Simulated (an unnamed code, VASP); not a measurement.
# W4S8NF3 in two plane-wave programs

One calculation is typed for both programs; each brings its own data sets and cutoff. How far apart do they land? The structure shown is the end of the VASP relaxation below.

Program: the unnamed code. Level of theory: plane waves, with VASP 6.6.1 beside it; single point at RPBE with D3(BJ). Results are calculated unless marked as measured.

## 1. The starting structure

The cell holds 16 atoms: 8 S, 4 W, 3 F and 1 N. Cell: a = 6.316 Å, b = 6.316 Å, c = 22.827 Å, α = 90.0°, β = 90.0°, γ = 120.0°. It derives from WS2. NF3 (tilted) over a top site of the (0 0 1) slab of WS2, cut from the database cell (so at first; earlier steps may have moved the atoms). Vacuum lies along c.

Coordinates:

```xyz
16
Lattice="6.3160 0.0000 0.0000 -3.1580 5.4698 0.0000 0.0000 0.0000 22.8268" Properties=species:S:1:pos:R:3
S     3.1580    1.8233    7.9400
S     1.5790    4.5582    7.9400
S     0.0000    1.8233    7.9400
S    -1.5790    4.5582    7.9400
S     3.1581    1.8223   11.0296
S     1.5786    4.5582   11.0298
S    -0.0008    1.8226   11.0300
S    -1.5792    4.5581   11.0237
W     1.5788    0.9125    9.4839
W     0.0006    3.6457    9.4837
W     4.7368    0.9113    9.4844
W     3.1572    3.6458    9.4839
F    -1.6516    2.9637   15.2605
F     3.1433    4.5541   15.2685
F    -1.1767    4.9445   14.4247
N    -2.2039    3.9624   14.4180
```

## 2. VASP: relaxation, RPBE with D3(BJ)

This run makes the geometry at which the two programs are then compared.

Lines of VASP's logs that name or quote its potential files are left out.

INCAR reads:

```
SYSTEM = W4S8NF3
PREC = Normal
ENCUT = 400
EDIFF = 1E-05
NELM = 120
ISMEAR = 0
SIGMA = 0.05
LREAL = Auto
ALGO = Fast
GGA = RP
IVDW = 12
NBANDS = 65
LORBIT = 11
LWAVE = .FALSE.
LCHARG = .FALSE.
NCORE = 4
IBRION = 2
NSW = 60
ISIF = 2
EDIFFG = -0.03
POTIM = 0.4
MAXMIX = 40
IDIPOL = 3
LDIPOL = .TRUE.
DIPOL = 0.5 0.5 0.469
ISYM = 0
```

POSCAR reads:

```
W4S8NF3
1.0
    6.3160015371      0.0000000000      0.0000000000
   -3.1580007687      5.4698177815      0.0000000000
    0.0000000000      0.0000000000     22.8267553070
S W F N
8 4 3 1
Selective dynamics
Direct
    0.6666666700      0.3333333300      0.3478374300  F F F
    0.6666666700      0.8333333300      0.3478374300  F F F
    0.1666666700      0.3333333300      0.3478374300  F F F
    0.1666666700      0.8333333300      0.3478374300  F F F
    0.6666666700      0.3333333300      0.4849727900  T T T
    0.6666666700      0.8333333300      0.4849727900  T T T
    0.1666666700      0.3333333300      0.4849727900  T T T
    0.1666666700      0.8333333300      0.4849727900  T T T
    0.3333333300      0.1666666700      0.4172286300  T T T
    0.3333333300      0.6666666700      0.4172286300  T T T
    0.8333333300      0.1666666700      0.4172286300  T T T
    0.8333333300      0.6666666700      0.4172286300  T T T
    0.0724623400      0.5885925800      0.6520968500  T T T
   -0.0242580700      0.8729714200      0.6521625700  T T T
    0.1666666700      0.8333333300      0.5778462700  T T T
   -0.0098438300      0.7064982900      0.6178212900  T T T
```

KPOINTS reads:

```
Automatic mesh
0
Gamma
3 3 1
0 0 0
```

PAW data sets: S, W, F and N (PBE family, release 64).

Command:

```console
mpirun -np 4 vasp_std
```

Numbers of over 12 decimals in the logs are rounded to 6 here.

The program printed:

```text
[banner, memory and clock lines left out]
running    4 mpi-ranks, on    1 nodes
 distrk:  each k-point on    4 cores,    1 groups
 distr:  one band on    4 cores,    1 groups

 POSCAR found type information on POSCAR S W F N
 POSCAR found :  4 types and      16 ions
|                                                                             |
|               ----> ADVICE to this user running VASP <----                  |
|                                                                             |
|     You enforced a specific xc type in the INCAR file but a different       |
|     [... a line on the potential file left out ...]
|     I HOPE YOU KNOW WHAT YOU ARE DOING!                                     |
|                                                                             |

 LDA part: xc-table for (Slater+PW92), standard interpolation
 POSCAR, INCAR and KPOINTS ok, starting setup
 FFT: planning ... GRIDC
 FFT: planning ... GRID_SOFT
 FFT: planning ... GRID
 WAVECAR not read
 entering main loop
       N       E                     dE             d eps       ncg     rms          rms(c)
DAV:   1     0.769853680684E+03    0.76985E+03   -0.33013E+04   690   0.961E+02
DAV:   2     0.340631412913E+01   -0.76645E+03   -0.73982E+03   948   0.244E+02
DAV:   3    -0.107115425575E+03   -0.11052E+03   -0.10952E+03   764   0.104E+02
DAV:   4    -0.110367896711E+03   -0.32525E+01   -0.32249E+01   876   0.192E+01
DAV:   5    -0.110468278992E+03   -0.10038E+00   -0.10020E+00   924   0.304E+00    0.574E+01
RMM:   6    -0.103766318943E+03    0.67020E+01   -0.19626E+01   658   0.131E+01    0.232E+01
RMM:   7    -0.103078084911E+03    0.68823E+00   -0.60630E+00   655   0.838E+00    0.143E+01
RMM:   8    -0.103158278875E+03   -0.80194E-01   -0.25174E+00   681   0.486E+00    0.335E+00
RMM:   9    -0.103093848384E+03    0.64430E-01   -0.40417E-01   667   0.272E+00    0.204E+00
RMM:  10    -0.103082366220E+03    0.11482E-01   -0.13971E-01   710   0.113E+00    0.152E+00
RMM:  11    -0.103081182616E+03    0.11836E-02   -0.35971E-02   798   0.554E-01    0.848E-01
RMM:  12    -0.103079975468E+03    0.12071E-02   -0.88466E-03   763   0.275E-01    0.748E-01
RMM:  13    -0.103079149570E+03    0.82590E-03   -0.34110E-03   773   0.168E-01    0.611E-01
RMM:  14    -0.103078944655E+03    0.20492E-03   -0.38127E-03   733   0.155E-01    0.191E-01
RMM:  15    -0.103078948385E+03   -0.37303E-05   -0.12324E-03   732   0.909E-02    0.559E-02
RMM:  16    -0.103079095907E+03   -0.14752E-03   -0.42317E-04   689   0.645E-02    0.511E-02
RMM:  17    -0.103079355451E+03   -0.25954E-03   -0.15739E-04   662   0.389E-02    0.224E-02
RMM:  18    -0.103079561740E+03   -0.20629E-03   -0.11724E-04   600   0.262E-02    0.534E-02
RMM:  19    -0.103079677188E+03   -0.11545E-03   -0.38810E-05   481   0.154E-02    0.308E-02
RMM:  20    -0.103079796153E+03   -0.11897E-03   -0.26301E-05   441   0.135E-02    0.261E-02
RMM:  21    -0.103079829810E+03   -0.33657E-04   -0.78723E-06   406   0.831E-03    0.169E-02
RMM:  22    -0.103079859155E+03   -0.29345E-04   -0.48060E-06   389   0.685E-03    0.673E-03
RMM:  23    -0.103079886809E+03   -0.27653E-04   -0.37778E-06   380   0.568E-03    0.663E-03
RMM:  24    -0.103079891453E+03   -0.46442E-05   -0.12096E-06   317   0.360E-03
   1 F= -.12701349E+03 E0= -.12701349E+03  d E =-.127013E+03
[...]
2 F= -.12736394E+03 E0= -.12736394E+03  d E =-.350450E+00
[...]
3 F= -.12774550E+03 E0= -.12774550E+03  d E =-.732012E+00
[...]
4 F= -.12797874E+03 E0= -.12797874E+03  d E =-.233235E+00
[...]
5 F= -.12799450E+03 E0= -.12799450E+03  d E =-.248996E+00
[...]
6 F= -.12807580E+03 E0= -.12807580E+03  d E =-.813010E-01
[...]
7 F= -.12809191E+03 E0= -.12809191E+03  d E =-.974150E-01
 curvature:  -1.11 expect dE=-0.135E+00 dE for cont linesearch -0.303E-04
 trial: gam= 1.03054 g(F)=  0.121E+00 g(S)=  0.000E+00 ort = 0.208E-02 (trialstep = 0.595E+00)
 search vector abs. value=  0.294E+00
 bond charge predicted
       N       E                     dE             d eps       ncg     rms          rms(c)
DAV:   1    -0.103934538357E+03    0.18548E-01   -0.24605E+01   650   0.181E+01    0.124E+00
RMM:   2    -0.103989910970E+03   -0.55373E-01   -0.68032E-01   650   0.293E+00    0.515E-01
RMM:   3    -0.103994135000E+03   -0.42240E-02   -0.52560E-02   674   0.949E-01    0.268E-01
RMM:   4    -0.103995732986E+03   -0.15980E-02   -0.10929E-02   662   0.400E-01    0.162E-01
RMM:   5    -0.103995569960E+03    0.16303E-03   -0.24777E-03   651   0.185E-01    0.897E-02
RMM:   6    -0.103995943842E+03   -0.37388E-03   -0.66488E-04   666   0.873E-02    0.570E-02
RMM:   7    -0.103996137592E+03   -0.19375E-03   -0.17969E-04   630   0.400E-02    0.229E-02
RMM:   8    -0.103996225654E+03   -0.88062E-04   -0.75839E-05   576   0.239E-02    0.823E-03
RMM:   9    -0.103996234927E+03   -0.92735E-05   -0.16678E-05   417   0.130E-02
   8 F= -.12815640E+03 E0= -.12815640E+03  d E =-.644841E-01
 trial-energy change:   -0.064484  1 .order   -0.064032   -0.073481   -0.054582
[... the rest is left out ...]
```

OUTCAR, selected parts (step 2):

```text
ion  position               nearest neighbor table
   1  0.667  0.333  0.348-  11 2.42   9 2.42  12 2.42
   2  0.667  0.833  0.348-  12 2.42  10 2.42  11 2.42
   3  0.167  0.333  0.348-   9 2.42  11 2.42  10 2.42
   4  0.167  0.833  0.348-  10 2.42  12 2.42   9 2.42
   5  0.667  0.333  0.485-  11 2.39   9 2.39  12 2.39
   6  0.667  0.833  0.485-  12 2.39  10 2.39  11 2.39
   7  0.167  0.333  0.485-   9 2.39  11 2.39  10 2.39
   8  0.167  0.833  0.485-  15 2.12  10 2.39  12 2.39   9 2.39
   9  0.333  0.167  0.417-   7 2.39   5 2.39   8 2.39   3 2.42   1 2.42   4 2.42  12 3.16  12 3.16
                            11 3.16  11 3.16  10 3.16  10 3.16
  10  0.333  0.667  0.417-   8 2.39   6 2.39   7 2.39   4 2.42   2 2.42   3 2.42  11 3.16  11 3.16
                            12 3.16  12 3.16   9 3.16   9 3.16
  11  0.833  0.167  0.417-   5 2.39   7 2.39   6 2.39   1 2.42   3 2.42   2 2.42  10 3.16  10 3.16
                             9 3.16   9 3.16  12 3.16  12 3.16
  12  0.833  0.667  0.417-   6 2.39   8 2.39   5 2.39   2 2.42   4 2.42   1 2.42   9 3.16   9 3.16
                            10 3.16  10 3.16  11 3.16  11 3.16
  13  0.072  0.589  0.652-  16 1.35
  14  0.976  0.873  0.652-  16 1.35
  15  0.167  0.833  0.578-  16 1.35   8 2.12
  16  0.990  0.706  0.618-  14 1.35  13 1.35  15 1.35

 Found      5 irreducible k-points:

   k-points           NKPTS =      5   k-points in BZ     NKDIM =      5   number of bands    NBANDS=     65

   dimension x,y,z NGX =    32 NGY =   32 NGZ =  112
   dimension x,y,z NGXF=    64 NGYF=   64 NGZF=  224

   ENCUT  =  400.0 eV  29.40 Ry    5.42 a.u.  10.30 10.30 37.22*2*pi/ulx,y,z

   NELECT =      98.0000    total number of electrons

 k-points in reciprocal lattice and weights: Automatic mesh
   0.00000000  0.00000000  0.00000000       0.111
   0.33333333 -0.00000000  0.00000000       0.222
   0.00000000  0.33333333  0.00000000       0.222
  -0.33333333  0.33333333  0.00000000       0.222
   0.33333333  0.33333333  0.00000000       0.222

 Edisp (eV)  -23.89985

 dipolmoment           0.000000      0.000000      0.046092 electrons x Angstroem

 average (electrostatic) potential at core
       1 -93.8216       2 -93.8215       3 -93.8218       4 -93.8189       5 -93.8194
       6 -93.8206       7 -93.8227       8 -93.8130       9 -48.0071      10 -48.0078
      11 -48.0086      12 -48.0062      13 -84.2186      14 -84.2179      15 -84.2032
      16 -76.8728

 E-fermi :  -1.9178

 k-point     1 :       0.0000    0.0000    0.0000
  band No.  band energies     occupation
    ...
     45      -3.5375      2.00000
     46      -3.1892      2.00000
     47      -3.1889      2.00000
     48      -3.1837      2.00000
     49      -2.2451      2.00000
     50       0.6613      0.00000
     51       0.6635      0.00000
     52       0.6638      0.00000
     53       0.7234      0.00000
     54       0.7238      0.00000
    ...

 k-point     2 :       0.3333   -0.0000    0.0000
  band No.  band energies     occupation
    ...
     45      -3.6281      2.00000
     46      -3.4726      2.00000
     47      -2.8825      2.00000
     48      -2.8766      2.00000
     49      -2.5927      2.00000
     50       0.2438      0.00000
     51       0.3834      0.00000
     52       0.3916      0.00000
     53       0.3941      0.00000
     54       0.4503      0.00000
    ...

 k-point     3 :       0.0000    0.3333    0.0000
  band No.  band energies     occupation
    ...
     45      -3.6279      2.00000
     46      -3.4728      2.00000
     47      -2.8833      2.00000
     48      -2.8755      2.00000
     49      -2.5925      2.00000
     50       0.2438      0.00000
     51       0.3827      0.00000
     52       0.3907      0.00000
     53       0.3943      0.00000
     54       0.4491      0.00000
    ...

 Edisp (eV)  -23.90097

  Total     -22.09180   -22.09078    -3.97703    -0.06978    -0.11715    -0.14442
  in kB     -44.88305   -44.88097    -8.07998    -0.14176    -0.23801    -0.29341
  external pressure =      -32.61 kB  Pullay stress =        0.00 kB

  energy-cutoff  :      400.00
  volume of cell :      788.60
      direct lattice vectors                 reciprocal lattice vectors
     6.316001537  0.000000000  0.000000000     0.158328017  0.091410723  0.000000000
    -3.158000769  5.469817781  0.000000000     0.000000000  0.182821447  0.000000000
     0.000000000  0.000000000 22.826755307     0.000000000  0.000000000  0.043808241

 POSITION                                       TOTAL-FORCE (eV/Angst)
 -----------------------------------------------------------------------------------
      3.15800      1.82327      7.94000         0.002415     -0.005591     -0.017842
      1.57900      4.55818      7.94000        -0.001165     -0.000290     -0.016531
      0.00000      1.82327      7.94000        -0.006631     -0.005671     -0.017582
     -1.57900      4.55818      7.94000        -0.001769     -0.001704     -0.017698
      3.15814      1.82228     11.02960        -0.004825      0.009898      0.005020
      1.57859      4.55817     11.02980         0.004972     -0.006341      0.001911
     -0.00079      1.82261     11.03002         0.008449      0.006250     -0.001730
     -1.57922      4.55807     11.02371         0.002598      0.001510      0.003727
      1.57880      0.91249      9.48389         0.001186     -0.009407      0.010996
      0.00058      3.64574      9.48375        -0.004397      0.005889      0.017346
      4.73685      0.91133      9.48437         0.000142     -0.000068      0.018549
      3.15720      3.64578      9.48391         0.002776      0.002868      0.015762
     -1.65157      2.96374     15.26051         0.010474     -0.012215     -0.008546
      3.14331      4.55408     15.26849        -0.013631      0.009635     -0.005332
     -1.17674      4.94451     14.42468         0.001990      0.005280      0.018720
     -2.20389      3.96238     14.41801        -0.002583     -0.000044     -0.006769
 -----------------------------------------------------------------------------------
    total drift:                               -0.000606      0.006055      0.139984

  FREE ENERGIE OF THE ION-ELECTRON SYSTEM (eV)
  ---------------------------------------------------
  free  energy   TOTEN  =      -128.6365591536 eV

  energy  without entropy=     -128.6365591536  energy(sigma->0) =     -128.63655915

 reached required accuracy - stopping structural energy minimisation

 vacuum level on the upper side and lower side of the slab         3.299         3.074

 total charge
# of ion       s       p       d       tot
------------------------------------------
    1        1.362   2.386   0.000   3.748
    2        1.362   2.386   0.000   3.748
    3        1.362   2.386   0.000   3.748
    4        1.362   2.385   0.000   3.747
    5        1.362   2.386   0.000   3.748
    6        1.362   2.386   0.000   3.747
    7        1.362   2.386   0.000   3.748
    8        1.363   2.389   0.000   3.752
    9        0.582   0.744   4.284   5.610
   10        0.582   0.744   4.283   5.610
   11        0.582   0.744   4.283   5.609
   12        0.582   0.744   4.284   5.610
   13        1.802   4.273   0.000   6.075
   14        1.802   4.273   0.000   6.075
   15        1.802   4.273   0.000   6.075
   16        1.371   2.011   0.000   3.382
--------------------------------------------------
tot         20.001  36.896  17.134  74.031

[... 2 further parts left out ...]
```

CONTCAR:

```
W4S8NF3
   1.00000000000000
     6.3160015371000000    0.0000000000000000    0.0000000000000000
    -3.1580007687000000    5.4698177814999998    0.0000000000000000
     0.0000000000000000    0.0000000000000000   22.8267553069999991
  S               W               F               N
     8     4     3     1
Selective dynamics
Direct
     0.6666666699999979    0.3333333300000021    0.3478374299999984   F   F   F
     0.6666666699999979    0.8333333300000021    0.3478374299999984   F   F   F
     0.1666666699999979    0.3333333300000021    0.3478374299999984   F   F   F
     0.1666666699999979    0.8333333300000021    0.3478374299999984   F   F   F
     0.6665975264817500    0.3331515220734346    0.4831874008363038   T   T   T
     0.6666005191953968    0.8333303921932977    0.4831959269869274   T   T   T
     0.1664805726687123    0.3332124291336131    0.4832055966252245   T   T   T
     0.1666217814343306    0.8333128231030112    0.4829295409807849   T   T   T
     0.3333803092047193    0.1668229410987050    0.4154726468594972   T   T   T
     0.3333521566440660    0.6665202553503307    0.4154663804579885   T   T   T
     0.8332805983343583    0.1666104859291928    0.4154933986268485   T   T   T
     0.8331357228294538    0.6665265081904097    0.4154733018057572   T   T   T
     0.0094282158357001    0.5418355622062750    0.6685358962346335   T   T   T
     0.9139657393005161    0.8325830041971625    0.6688858470498357   T   T   T
     0.2656706585720759    0.9039622284129817    0.6319200110027912   T   T   T
     0.0132666297376548    0.7244073605107708    0.6316274790728236   T   T   T
```

This run has no spin polarisation, although W can carry a moment.

[end of part 1 of 2]

[Lines on the potential files, build, host, timing and source positions are cut from VASP's logs without a mark.]

[Logs are printed without paths, hosts, clocks, repeated set-up lines and the standing remarks that a program may print on its own settings, such as how far it seeks lower states.]

[Hosts, paths, dates, database ids (printed as entryN), source tags and the programs' standing remarks are cut or masked in the printed files.]
